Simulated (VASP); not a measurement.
# Si (P6_3/mmc) in VASP: a series of runs, part 2 of 2

VASP 6.6.1. Earlier steps stand in the parts before.

## Step 5: Single point, r2SCAN (18.95 Å³/atom)

POSCAR reads:

```
Si
1.0
    3.7538883756      0.0000000000      0.0000000000
   -1.8769441878      3.2509626963      0.0000000000
    0.0000000000      0.0000000000      6.2117893372
Si
4
Direct
    0.3333333333      0.6666666667      0.0630612449
    0.6666666667      0.3333333333      0.5630612449
    0.3333333333      0.6666666667      0.4369387551
    0.6666666667      0.3333333333      0.9369387551
```

INCAR.step1 reads:

```
SYSTEM = Si
  PREC = Accurate
  ENCUT = 520
  ISMEAR = 0
  SIGMA = 0.01
  LREAL = .False.
  LASPH = .True.
  NELM = 60
  NBANDS = 16
  GGA = PE
  ALGO = Normal
  EDIFF = 1E-4
  LWAVE = .True.
  LCHARG = .False.
```

INCAR.step2 reads:

```
SYSTEM = Si
  PREC = Accurate
  ENCUT = 520
  EDIFF = 1E-7
  ISMEAR = 0
  SIGMA = 0.01
  LREAL = .False.
  LASPH = .True.
  NELM = 60
  ALGO = Normal
  ISIF = 2
  LWAVE = .False.
  LCHARG = .True.
  METAGGA = R2SCAN
  LMIXTAU = .True.
  LELF = .True.
  LVHAR = .True.
  NBANDS = 16
  ISTART = 1
```

KPOINTS reads:

```
regular mesh
0
Gamma
  6 6 4
  0 0 0
```

Potentials or basis: VASP PAW PBE potentials, release 64 (Si).

The run is started by

```
$ cat potpaw_PBE.64/Si/POTCAR > POTCAR
$ cp INCAR.step1 INCAR
$ mpirun -np 1 vasp_std > vasp.out
$ cp INCAR.step2 INCAR
$ mpirun -np 1 vasp_std > vasp.out
```

OUTCAR:

```text
SYSTEM = Si
   PREC = Accurate
   ENCUT = 520
   EDIFF = 1E-7
   ISMEAR = 0
   LREAL = .False.
   LASPH = .True.
   NELM = 60
   ISIF = 2
   METAGGA = R2SCAN
   ISTART = 1

 ion  position               nearest neighbor table
   1  0.333  0.667  0.063-   4 2.30   4 2.30   4 2.30   3 2.32
   2  0.667  0.333  0.563-   3 2.30   3 2.30   3 2.30   4 2.32
   3  0.333  0.667  0.437-   2 2.30   2 2.30   2 2.30   1 2.32
   4  0.667  0.333  0.937-   1 2.30   1 2.30   1 2.30   2 2.32

  LATTYP: Found a hexagonal cell.
 ALAT       =     3.7538883756
[... 595 lines left out ...]
  --------------------------------------------------------------------------------------
  -------------------------------------------------------------------------------------
  Total        3.1725431      3.1725431      3.0850919      0.0000000      0.0000000      0.0000000
  in kB       67.0514312     67.0514312     65.2031585      0.0000000      0.0000000      0.0000000
  external PRESSURE =      66.4353403 kB  Pullay stress =       0.0000000 kB

 VOLUME and BASIS-vectors are now :
 -----------------------------------------------------------------------------
  energy-cutoff  :      520.00
  volume of cell :       75.81
      direct lattice vectors                 reciprocal lattice vectors
     3.753888376  0.000000000  0.000000000     0.266390446  0.153800596  0.000000000
    -1.876944188  3.250962696  0.000000000     0.000000000  0.307601192  0.000000000
     0.000000000  0.000000000  6.211789337     0.000000000  0.000000000  0.160984210

 POSITION                                       TOTAL-FORCE (eV/Angst)
 -----------------------------------------------------------------------------------
     -0.00000      2.16731      0.39172        -0.000000      0.000000      0.018887
      1.87694      1.08365      3.49762         0.000000     -0.000000      0.018887
     -0.00000      2.16731      2.71417        -0.000000     -0.000000     -0.018887
      1.87694      1.08365      5.82007         0.000000      0.000000     -0.018887
 -----------------------------------------------------------------------------------
    total drift:                               -0.000000      0.000000     -0.000000

  FREE ENERGIE OF THE ION-ELECTRON SYSTEM (eV)
  ---------------------------------------------------
  free  energy   TOTEN  =       -34.9328108799 eV

  energy  without entropy=      -34.9328108799  energy(sigma->0) =      -34.93281088
```

OSZICAR.step1:

```text
N       E                     dE             d eps       ncg     rms          rms(c)
DAV:   1     0.281960048484E+02    0.28196E+02   -0.62247E+03   672   0.836E+02
DAV:   2    -0.200146943067E+02   -0.48211E+02   -0.43575E+02   928   0.123E+02
DAV:   3    -0.219108973878E+02   -0.18962E+01   -0.18829E+01   920   0.231E+01
DAV:   4    -0.219316414066E+02   -0.20744E-01   -0.20741E-01   824   0.313E+00
DAV:   5    -0.219319869284E+02   -0.34552E-03   -0.34551E-03   912   0.381E-01    0.743E+00
DAV:   6    -0.216251557582E+02    0.30683E+00   -0.12627E-01   776   0.170E+00    0.455E+00
DAV:   7    -0.214901056222E+02    0.13505E+00   -0.25878E-01   816   0.253E+00    0.301E-01
DAV:   8    -0.214920608236E+02   -0.19552E-02   -0.18578E-02   776   0.696E-01    0.112E-01
DAV:   9    -0.214925381937E+02   -0.47737E-03   -0.64670E-04   920   0.150E-01    0.857E-02
DAV:  10    -0.214926524338E+02   -0.11424E-03   -0.11759E-04   672   0.556E-02    0.129E-02
DAV:  11    -0.214926556134E+02   -0.31795E-05   -0.75617E-06   408   0.164E-02
   1 F= -.21492656E+02 E0= -.21492656E+02  d E =-.684585E-21
```

Run time: 89 s. Hardware: 1 thread of Intel Xeon 6975P-C (Granite Rapids), shared host; peak memory 0.19 GiB.

What came out:

```yaml
Free_energy: -34.9328 eV
Pressure: 6.6 GPa
Largest_force: 0.019 eV/Å
Band_gap_on_the_k_mesh: 0.48 eV (least direct gap 1.55 eV)
```

Forces on the atoms (eV/Å):
```
Si   0.000  0.000  0.019
Si   0.000  0.000  0.019
Si   0.000  0.000 -0.019
Si   0.000  0.000 -0.019
```

Levels at points of the mesh, in eV from the valence-band top:
```csv
k point,band 6,band 7,band 8,band 9,band 10,band 11
"(0.00, 0.00, 0.00)",-0.42,0.00,0.00,1.55,2.13,2.13
"(0.50, 0.00, 0.00)",-3.42,-3.35,-1.62,0.48,2.71,3.16
"(0.00, 0.00, 0.50)",-1.05,-1.05,-1.05,2.33,2.33,3.19
"(0.50, 0.00, 0.50)",-2.72,-2.72,-2.72,1.14,1.14,1.77
```

Caveat: the cell differs from its parent crystal (volume changed by -6%); the PAW data sets were made with another functional, which shifts forces and pressure a little.

## Step 6: Overview

| level | cell | gap on the mesh (eV) | pressure (GPa) | largest force (eV/Å) |
| --- | --- | --- | --- | --- |
| PBE | a = 3.851, b = 3.851, c = 6.365 Å, angles 90.0, 90.0, 120.0°, 4 atoms | 0.45 | 0.0 | 0.01 |
| PBE | a = 3.889, b = 3.889, c = 6.428 Å, angles 90.0, 90.0, 120.0°, 4 atoms | 0.51 | -2.5 | 0.02 |
| PBE | a = 3.927, b = 3.927, c = 6.490 Å, angles 90.0, 90.0, 120.0°, 4 atoms | 0.56 | -4.6 | 0.03 |
| r2SCAN | a = 3.754, b = 3.754, c = 6.212 Å, angles 90.0, 90.0, 120.0°, 4 atoms | 0.48 | 6.6 | 0.02 |

Alike in all rows: task single point; potentials or basis VASP PAW PBE potentials, release 64 (Si); no spin polarisation; k mesh 6 × 6 × 4; cutoff (eV) 520; smearing gaussian 0.01 eV.

Caveats: the PAW data sets were made with another functional, which shifts forces and pressure a little (at least some runs).

Absolute energies hang on the potentials; compare differences alone.
